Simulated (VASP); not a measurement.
The system is SrAsO3.

```
Sr As O
1.0
     3.97488    0.00000    0.00000
     0.00000    3.97488    0.00000
     0.00000    0.00000    3.97488
Sr As O
1 1 3
Direct
  0.00000 0.00000 0.00000
  0.50000 0.50000 0.50000
  0.00000 0.50000 0.50000
  0.50000 0.00000 0.50000
  0.50000 0.50000 0.00000
```

The cell comes from a database or a generator and needn't be the stable form of this composition.

| Quantity | Value |
| --- | --- |
| Program | VASP 6.6.1 |
| Task | single point |
| Functional | PBE |
| Potentials or basis | VASP PAW PBE potentials, release 64 (Sr_sv, As, O) |
| Cutoff | 520 eV |
| k mesh | 7 × 7 × 7 |
| Occupations | fermi-dirac, width 0.05 eV |
| Spin | no spin polarisation |

On this cell: pressure 0.1 GPa; largest force zero by symmetry; band gap on the k mesh none (metal or under the smearing width).

The same run follows on a disturbed copy (atoms moved at random, drawn with an rms of 0.05 Å):

```xyz
5
Lattice="3.9749 0.0000 0.0000 0.0000 3.9749 0.0000 0.0000 0.0000 3.9749" Properties=species:S:1:pos:R:3 pbc="T T T"
Sr    0.0556    0.0312    0.0514
As    1.9632    1.9923    1.9715
O    -0.0389    1.9641    1.9556
O     2.0063    0.0038    1.9395
O     2.0215    1.9670   -0.0427
```

What does the disturbed cell give?

The energy (extrapolated to zero smearing) moves by +7.3 meV/atom; pressure 0.4 GPa; largest force 0.460 eV/Å; band gap on the k mesh none (metal or under the smearing width).

Forces in eV/Å, atoms in the order of the input:
```
Sr  -0.256 -0.078 -0.213
As   0.377  0.030  0.262
O    0.391  0.110 -0.019
O   -0.232 -0.159  0.033
O   -0.281  0.097 -0.063
```

Stress tensor (GPa, compression positive):
```
0.25 0.11 0.10
0.11 0.40 0.17
0.10 0.17 0.60
```

Caveats: an odd number of electrons without spin polarisation forces a metal; a magnetic or distorted state may lie lower.

Of two timed runs behind this (PBE single point; inputs of 5 atoms), the shorter took 25 s of wall time and the longer 2.7 min, on one MPI rank of Intel Xeon Platinum 8488C (Sapphire Rapids). Launch command: `mpirun -np 1 vasp_std > vasp.out`. The hosts were shared with other jobs.
